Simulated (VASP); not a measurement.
# Si: forms and broadenings of the independent-particle spectrum

Si, Fd-3m (no. 227), 2 atoms in the cell. PBE, independent-particle dielectric function; PAW potentials Si (PBE set).

## Input

INCAR.step1:
```
SYSTEM = Si
PREC = Accurate
ENCUT = 290
ISMEAR = 0
SIGMA = 0.02
EDIFF = 1E-8
LASPH = .True.
KPAR = 4
LWAVE = .False.
LCHARG = .False.
LEPSILON = .True.
```

INCAR.step2, as INCAR.step1 but for:
```
- LWAVE = .False.
- LEPSILON = .True.
+ LWAVE = .True.
+ NBANDS = 36
```

INCAR.step3:
```
SYSTEM = Si
PREC = Accurate
ENCUT = 290
ISMEAR = 0
SIGMA = 0.02
EDIFF = 1E-7
LASPH = .True.
KPAR = 4
LWAVE = .False.
LCHARG = .False.
LOPTICS = .True.
NBANDS = 36
NEDOS = 2000
CSHIFT = 0.1
ALGO = None
NELM = 1
ISTART = 1
```

INCAR.step4, as INCAR.step3 but for:
```
+ LNABLA = .True.
```

INCAR.step5, as INCAR.step4 but for:
```
- LNABLA = .True.
+ LPEAD = .True.
+ IPEAD = 1
```

INCAR.step6, as INCAR.step5 but for:
```
- IPEAD = 1
+ IPEAD = 3
```

INCAR.step7 changes the same tag again: IPEAD = 4.

INCAR.step8, as INCAR.step7 but for:
```
- CSHIFT = 0.1
- LPEAD = .True.
- IPEAD = 4
+ CSHIFT = 0.01
```

INCAR.step9, as INCAR.step8 but for:
```
- CSHIFT = 0.01
+ CSHIFT = 0.3
```

INCAR.step10 changes the same tag again: CSHIFT = 0.5.

INCAR.step11, as INCAR.step10 but for:
```
- ISMEAR = 0
- CSHIFT = 0.5
+ ISMEAR = -5
+ CSHIFT = 0.1
```

INCAR.step12, as INCAR.step11 but for:
```
- ISMEAR = -5
- SIGMA = 0.02
+ ISMEAR = 0
+ SIGMA = 0.2
```

INCAR.step13, as INCAR.step12 but for:
```
- SIGMA = 0.2
+ SIGMA = 0.02
+ OMEGAMAX = 12
```

INCAR.step14, as INCAR.step13 but for:
```
- OMEGAMAX = 12
+ OMEGAMAX = 60
```

KPOINTS:
```
k-points
0
Gamma
  12 12 12
```

POSCAR:
```
Si
1.0
    0.0000000000      2.7218511865      2.7218511865
    2.7218511865      0.0000000000      2.7218511865
    2.7218511865      2.7218511865      0.0000000000
Si
2
Direct
    0.5000000000      0.5000000000      0.5000000000
    0.7500000000      0.7500000000      0.7500000000
```

Commands (each step's output is kept before the next begins):
```
cat potpaw_PBE.64/Si/POTCAR > POTCAR
cp INCAR.step1 INCAR
mpirun -np 4 vasp_std > vasp.out
rm WAVECAR CHG
cp INCAR.step2 INCAR
mpirun -np 4 vasp_std > vasp.out
cp INCAR.step3 INCAR
mpirun -np 4 vasp_std > vasp.out
cp INCAR.step4 INCAR
mpirun -np 4 vasp_std > vasp.out
cp INCAR.step5 INCAR
mpirun -np 4 vasp_std > vasp.out
cp INCAR.step6 INCAR
mpirun -np 4 vasp_std > vasp.out
cp INCAR.step7 INCAR
mpirun -np 4 vasp_std > vasp.out
cp INCAR.step8 INCAR
mpirun -np 4 vasp_std > vasp.out
cp INCAR.step9 INCAR
mpirun -np 4 vasp_std > vasp.out
cp INCAR.step10 INCAR
mpirun -np 4 vasp_std > vasp.out
cp INCAR.step11 INCAR
mpirun -np 4 vasp_std > vasp.out
cp INCAR.step12 INCAR
mpirun -np 4 vasp_std > vasp.out
cp INCAR.step13 INCAR
mpirun -np 4 vasp_std > vasp.out
cp INCAR.step14 INCAR
mpirun -np 4 vasp_std > vasp.out
```

## Result

- Direct gap on the mesh (eV): 2.57
- Gap on the mesh (eV): 0.59
- Bands: 36

One ground state, settings moved in the last step alone:

| Settings | ε at zero frequency | Main peak (eV) | Time (s) |
|---|---|---|---|
| longitudinal form, CSHIFT 0.1 | 13.64 | 3.69 | 3 |
| transversal form (LNABLA) | 15.98 | 3.69 | 3 |
| finite differences (LPEAD), order 1 | 12.77 | 3.70 | 4 |
| finite differences (LPEAD), order 3 | 13.43 | 3.69 | 6 |
| finite differences (LPEAD), order 4 | 13.46 | 3.69 | 7 |
| CSHIFT 0.01 | 13.65 | 3.72 | 3 |
| CSHIFT 0.3 | 13.57 | 3.67 | 3 |
| CSHIFT 0.5 | 13.43 | 3.69 | 3 |
| tetrahedron method | 13.14 | 3.82 | 3 |
| SIGMA 0.2 | 13.66 | 3.67 | 3 |
| OMEGAMAX 12 | 13.57 | 3.69 | 3 |
| OMEGAMAX 60 | 13.64 | 3.69 | 3 |

On the same mesh, density-functional perturbation theory with local fields gives ε = 13.04.

VASP 6.6.1 took 108 s on 4 cores (AMD EPYC 9R45 (Zen 5)), a shared host.
